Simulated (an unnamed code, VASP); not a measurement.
# Cross-check of NiTe between VASP and the unnamed code

Wanted: the spread between two codes on one cell, functional and k mesh. The cell comes out of the VASP series on this material, whose earlier steps may have relaxed, scaled or displaced it; both programs get it as it stands.

Calculated with the unnamed code; plane waves, with VASP 6.6.1 beside it; relaxation of cell and atoms at PBEsol.

### 1. The starting structure

The structure is hexagonal, space group P6_3/mmc (No. 194). Conventional cell: a = 3.973 Å, b = 3.973 Å, c = 5.184 Å, α = 90.00°, β = 90.00°, γ = 120.00°. Te has 6 Ni at 2.63 Å nearest. Nearest to Ni lie 2 Ni at 2.59 Å and 6 Te at 2.63 Å. Farther neighbours and most contacts between anions are not listed.

### 2. VASP: relaxation of cell and atoms, PBEsol

The relaxed volume is the usual yardstick between codes: its relative difference is about their pressure difference at one cell divided by the bulk modulus.

Lines of VASP's logs that name or quote its potential files are left out.

Input file INCAR:

```
SYSTEM = NiTe
PREC = Accurate
ENCUT = 520
EDIFF = 1E-07
NELM = 100
ISMEAR = 0
SIGMA = 0.05
LREAL = .FALSE.
ALGO = Normal
GGA = PS
NBANDS = 26
ISPIN = 2
MAGMOM = 0 0 1 1
LASPH = .TRUE.
LMAXMIX = 4
LORBIT = 11
LWAVE = .FALSE.
LCHARG = .FALSE.
KPAR = 4
IBRION = 2
NSW = 50
ISIF = 3
EDIFFG = -0.005
```

Input file POSCAR:

```
NiTe
1.0
    3.9730247354      0.0000000000      0.0000000000
   -1.9865123677      3.4407403507      0.0000000000
    0.0000000000      0.0000000000      5.1844398012
Te Ni
2 2
Direct
    0.6666666667      0.3333333333      0.7500000000
    0.3333333333      0.6666666667      0.2500000000
    0.0000000000      0.0000000000      0.5000000000
    0.0000000000      0.0000000000      0.0000000000
```

Input file KPOINTS:

```
Automatic mesh
0
Gamma
14 14 10
0 0 0
```

Potentials, in the order of the species: Te and Ni (PBE family, release 64).

The run is started by

```console
mpirun -np 4 vasp_std
```

Numbers of over 12 decimals in the logs are rounded to 6 here.

The program printed:

```text
[banner, memory and clock lines left out]
running    4 mpi-ranks, on    1 nodes
 distrk:  each k-point on    1 cores,    4 groups
 distr:  one band on    1 cores,    1 groups

 POSCAR found type information on POSCAR TeNi
 POSCAR found :  2 types and       4 ions
|                                                                             |
|               ----> ADVICE to this user running VASP <----                  |
|                                                                             |
|     You enforced a specific xc type in the INCAR file but a different       |
|     [... a line on the potential file left out ...]
|     I HOPE YOU KNOW WHAT YOU ARE DOING!                                     |
|                                                                             |

 LDA part: xc-table for (Slater+PW92), standard interpolation
 POSCAR, INCAR and KPOINTS ok, starting setup
 FFT: planning ... GRIDC
 FFT: planning ... GRID_SOFT
 FFT: planning ... GRID
 WAVECAR not read
 entering main loop
       N       E                     dE             d eps       ncg     rms          rms(c)
DAV:   1     0.195288704075E+03    0.19529E+03   -0.13324E+04 14984   0.129E+03
DAV:   2    -0.740474835564E+01   -0.20269E+03   -0.18898E+03 15200   0.279E+02
DAV:   3    -0.209446551635E+02   -0.13540E+02   -0.12952E+02 18868   0.839E+01
DAV:   4    -0.213122820291E+02   -0.36763E+00   -0.36655E+00 17938   0.125E+01
DAV:   5    -0.213246853763E+02   -0.12403E-01   -0.12402E-01 19882   0.244E+00    0.189E+01
DAV:   6    -0.235418384427E+02   -0.22172E+01   -0.17587E+01 16236   0.736E+01    0.184E+01
DAV:   7    -0.202834112353E+02    0.32584E+01   -0.77912E+00 18004   0.593E+01    0.598E+00
DAV:   8    -0.203038026320E+02   -0.20391E-01   -0.66508E-01 16806   0.484E+00    0.280E+00
DAV:   9    -0.202751024444E+02    0.28700E-01   -0.74925E-02 18506   0.438E+00    0.155E+00
DAV:  10    -0.202755694497E+02   -0.46701E-03   -0.34344E-03 16488   0.414E-01    0.137E+00
DAV:  11    -0.202761501778E+02   -0.58073E-03   -0.24217E-03 19082   0.630E-01    0.459E-01
DAV:  12    -0.202751735311E+02    0.97665E-03   -0.21195E-03 20478   0.811E-01    0.126E-01
DAV:  13    -0.202752073676E+02   -0.33836E-04   -0.35489E-04 16594   0.106E-01    0.102E-01
DAV:  14    -0.202751966280E+02    0.10740E-04   -0.12877E-05 22232   0.523E-02    0.554E-02
DAV:  15    -0.202751957980E+02    0.83000E-06   -0.28422E-06 22774   0.150E-02    0.125E-02
DAV:  16    -0.202751960617E+02   -0.26377E-06   -0.11259E-06 20984   0.128E-02    0.198E-02
DAV:  17    -0.202751960161E+02    0.45642E-07   -0.23486E-07 13072   0.470E-03
   1 F= -.20275196E+02 E0= -.20273409E+02  d E =-.202752E+02  mag=    -0.0000
 curvature:   0.00 expect dE= 0.000E+00 dE for cont linesearch  0.000E+00
 trial: gam= 0.00000 g(F)=  0.172E-48 g(S)=  0.228E-04 ort = 0.000E+00 (trialstep = 0.100E+01)
 search vector abs. value=  0.229E-04
 bond charge predicted
       N       E                     dE             d eps       ncg     rms          rms(c)
DAV:   1    -0.202755846505E+02   -0.38859E-03   -0.35448E-03 16730   0.811E-01    0.184E-01
DAV:   2    -0.202762212440E+02   -0.63659E-03   -0.49507E-03 17558   0.131E+00    0.264E-01
DAV:   3    -0.202752130293E+02    0.10082E-02   -0.21436E-03 17388   0.902E-01    0.344E-02
DAV:   4    -0.202752019666E+02    0.11063E-04   -0.71441E-05 15676   0.510E-02    0.165E-02
DAV:   5    -0.202751990556E+02    0.29110E-05   -0.44270E-06 20630   0.339E-02    0.591E-03
DAV:   6    -0.202751989151E+02    0.14044E-06   -0.55988E-07 15802   0.619E-03    0.285E-03
DAV:   7    -0.202751988015E+02    0.11361E-06   -0.20741E-08  8066   0.298E-03    0.554E-04
DAV:   8    -0.202751987741E+02    0.27391E-07   -0.30409E-08  7870   0.128E-03
   2 F= -.20275199E+02 E0= -.20273408E+02  d E =-.275800E-05  mag=     0.0000
 trial-energy change:   -0.000003  1 .order   -0.000002   -0.000023    0.000019
 step:   0.5753(harm=  0.5455)  dis= 0.00000  next Energy=   -20.275203 (dE=-0.674E-05)
 bond charge predicted
       N       E                     dE             d eps       ncg     rms          rms(c)
DAV:   1    -0.202752737532E+02   -0.74952E-04   -0.63848E-04 16692   0.345E-01    0.782E-02
DAV:   2    -0.202753869937E+02   -0.11324E-03   -0.89839E-04 17564   0.558E-01    0.112E-01
DAV:   3    -0.202752053691E+02    0.18162E-03   -0.38637E-04 17368   0.382E-01    0.146E-02
DAV:   4    -0.202752032177E+02    0.21514E-05   -0.12816E-05 15610   0.214E-02    0.702E-03
DAV:   5    -0.202752025580E+02    0.65976E-06   -0.81972E-07 18910   0.147E-02    0.242E-03
DAV:   6    -0.202752025626E+02   -0.46080E-08   -0.10081E-07  8270   0.289E-03
   3 F= -.20275203E+02 E0= -.20273413E+02  d E =-.654648E-05  mag=    -0.0000
 curvature:  -0.27 expect dE=-0.133E-05 dE for cont linesearch -0.996E-06
 trial: gam= 0.00000 g(F)=  0.200E-47 g(S)=  0.488E-05 ort =-0.915E-05 (trialstep = 0.915E+00)
 search vector abs. value=  0.488E-05
 reached required accuracy - stopping structural energy minimisation
```

From OUTCAR (step 2):

```text
ion  position               nearest neighbor table
   1  0.667  0.333  0.750-   3 2.63   4 2.63   3 2.63   4 2.63   3 2.63   4 2.63   2 3.46   2 3.46
                             2 3.46   2 3.46   2 3.46   2 3.46
   2  0.333  0.667  0.250-   3 2.63   4 2.63   3 2.63   4 2.63   3 2.63   4 2.63   1 3.46   1 3.46
                             1 3.46   1 3.46   1 3.46   1 3.46
   3  0.000  0.000  0.500-   4 2.59   4 2.59   1 2.63   2 2.63   2 2.63   1 2.63   1 2.63   2 2.63

  LATTYP: Found a hexagonal cell.
 ALAT       =     3.9730247354
 C/A-ratio  =     1.3049100236

 Subroutine GETGRP returns: Found 24 space group operations
 (whereof 12 operations were pure point group operations)

The static configuration has the point symmetry D_3d.
 The point group associated with its full space group is D_6h.

 Found    144 irreducible k-points:

   k-points           NKPTS =    144   k-points in BZ     NKDIM =    144   number of bands    NBANDS=     26

   dimension x,y,z NGX =    30 NGY =   30 NGZ =   40
   dimension x,y,z NGXF=    60 NGYF=   60 NGZF=   80

   ENCUT  =  520.0 eV  38.22 Ry    6.18 a.u.   7.39  7.39  9.64*2*pi/ulx,y,z

   NELECT =      32.0000    total number of electrons

 k-points in reciprocal lattice and weights: Automatic mesh
   0.00000000  0.00000000  0.00000000       0.001
   0.07142857  0.00000000  0.00000000       0.003
   0.14285714  0.00000000  0.00000000       0.003
   0.21428571  0.00000000  0.00000000       0.003
   0.28571429  0.00000000  0.00000000       0.003
   0.35714286  0.00000000  0.00000000       0.003
   0.42857143  0.00000000  0.00000000       0.003
   0.50000000  0.00000000  0.00000000       0.002
   0.07142857  0.07142857  0.00000000       0.003
[...]
0.28571429  0.28571429  0.50000000       0.003
   0.35714286  0.28571429  0.50000000       0.003

 average (electrostatic) potential at core
       1 -85.1212       2 -85.1212       3 -81.1749       4 -81.1749

 E-fermi :   9.9805

 spin component 1
 k-point     1 :       0.0000    0.0000    0.0000
  band No.  band energies     occupation
    ...
     11       8.6872      1.00000
     12       8.6872      1.00000
     13       8.8498      1.00000
     14       8.8498      1.00000
     15       9.8230      1.00000
     16      11.2711      0.00000
     17      11.2711      0.00000
     18      11.4572      0.00000
     19      11.8871      0.00000
     20      13.5682      0.00000
    ...

 k-point     2 :       0.0714    0.0000    0.0000
  band No.  band energies     occupation
    ...
     11       8.5787      1.00000
     12       8.6822      1.00000
     13       8.6875      1.00000
     14       8.7933      1.00000
     15       9.8012      1.00000
     16      10.8914      0.00000
     17      11.3392      0.00000
     18      11.4532      0.00000
     19      12.4841      0.00000
     20      13.9286      0.00000
    ...

 k-point     3 :       0.1429    0.0000    0.0000
  band No.  band energies     occupation
    ...
     11       8.2113      1.00000
     12       8.6431      1.00000
     13       8.6697      1.00000
     14       8.6883      1.00000
     15       9.7294      1.00000
     16      10.4289      0.00000
     17      11.3919      0.00000
     18      11.5120      0.00000
     19      13.2017      0.00000
     20      14.3424      0.00000
    ...

 k-point     4 :       0.2143    0.0000    0.0000
  band No.  band energies     occupation
    ...
     11       8.0304      1.00000
     12       8.4446      1.00000
     13       8.6542      1.00000
     14       8.6899      1.00000
     15       9.5789      1.00000
     16       9.9819      0.48403
     17      11.1925      0.00000
     18      11.7244      0.00000
     19      13.3012      0.00000
     20      14.6821      0.00000
    ...

 k-point     5 :       0.2857    0.0000    0.0000
  band No.  band energies     occupation
    ...
     12       8.2446      1.00000
     13       8.6388      1.00000
     14       8.6923      1.00000
     15       9.2956      1.00000
     16       9.5696      1.00000
     17      10.9001      0.00000
     18      11.9214      0.00000
     19      13.0792      0.00000
     20      14.7384      0.00000
     21      14.7645      0.00000
    ...

 k-point     6 :       0.3571    0.0000    0.0000
  band No.  band energies     occupation
    ...
     12       8.0791      1.00000
     13       8.6242      1.00000
     14       8.6954      1.00000
     15       8.8848      1.00000
     16       9.2452      1.00000
     17      10.6684      0.00000
     18      12.0723      0.00000
     19      12.9099      0.00000
     20      14.4164      0.00000
     21      14.6477      0.00000
    ...

  Total        0.0092813      0.0092813      0.0152418      0.0000000      0.0000000      0.0000000
  in kB        0.2099233      0.2099233      0.3447384      0.0000000      0.0000000      0.0000000
  external PRESSURE =       0.2548617 kB  Pullay stress =       0.0000000 kB

  energy-cutoff  :      520.00
  volume of cell :       70.84
      direct lattice vectors                 reciprocal lattice vectors
     3.972224295  0.000000000  0.000000000     0.251748120  0.145346845  0.000000000
    -1.986112147  3.440047149  0.000000000    -0.000000000  0.290693690  0.000000000
     0.000000000 -0.000000000  5.183920419     0.000000000 -0.000000000  0.192904196

 POSITION                                       TOTAL-FORCE (eV/Angst)
 -----------------------------------------------------------------------------------
      1.98611      1.14668      3.88794        -0.000000      0.000000      0.000000
     -0.00000      2.29336      1.29598         0.000000     -0.000000      0.000000
      0.00000     -0.00000      2.59196        -0.000000      0.000000      0.000000
      0.00000     -0.00000      5.18392        -0.000000     -0.000000      0.000000
 -----------------------------------------------------------------------------------
    total drift:                               -0.000000      0.000000      0.000000

  FREE ENERGIE OF THE ION-ELECTRON SYSTEM (eV)
  ---------------------------------------------------
  free  energy   TOTEN  =       -20.2752025626 eV

  energy  without entropy=      -20.2716240398  energy(sigma->0) =      -20.27341330

 reached required accuracy - stopping structural energy minimisation

 total charge
# of ion       s       p       d       tot
------------------------------------------
    1        1.388   1.874   0.100   3.362
    2        1.388   1.874   0.100   3.362
    3        0.416   0.447   8.483   9.346
    4        0.416   0.447   8.483   9.346
--------------------------------------------------
tot          3.608   4.643  17.166  25.417

 magnetization (x)
# of ion       s       p       d       tot
------------------------------------------
    1       -0.000  -0.000  -0.000  -0.000
    2       -0.000  -0.000  -0.000  -0.000
    3       -0.000  -0.000  -0.000  -0.000
    4       -0.000  -0.000  -0.000  -0.000
--------------------------------------------------
tot         -0.000  -0.000  -0.000  -0.000

[... 2 further parts left out ...]
```

CONTCAR:

```
NiTe
   1.00000000000000
     3.9722242947435853    0.0000000000000000    0.0000000000000000
    -1.9861121473717926    3.4400471487573352    0.0000000000000000
     0.0000000000000000   -0.0000000000000000    5.1839204192506267
  Te              Ni
     2     2
Direct
     0.6666666667000030    0.3333333332999970    0.7500000000000000
     0.3333333332999970    0.6666666667000030    0.2500000000000000
     0.0000000000000000    0.0000000000000000    0.5000000000000000
     0.0000000000000000    0.0000000000000000    1.0000000000000000
```

The moments of the start collapse, so the state is non-magnetic; other starts or orders were not tried.

(Continued in part 2 of 2.)

[Lines on the potential files, build, host, timing and source positions are cut from VASP's logs without a mark.]

[Logs are printed without paths, hosts, clocks, repeated set-up lines and the standing remarks that a program may print on its own settings, such as how far it seeks lower states.]

[Hosts, paths, dates, database ids (printed as entryN), source tags and the programs' standing remarks are cut or masked in the printed files.]
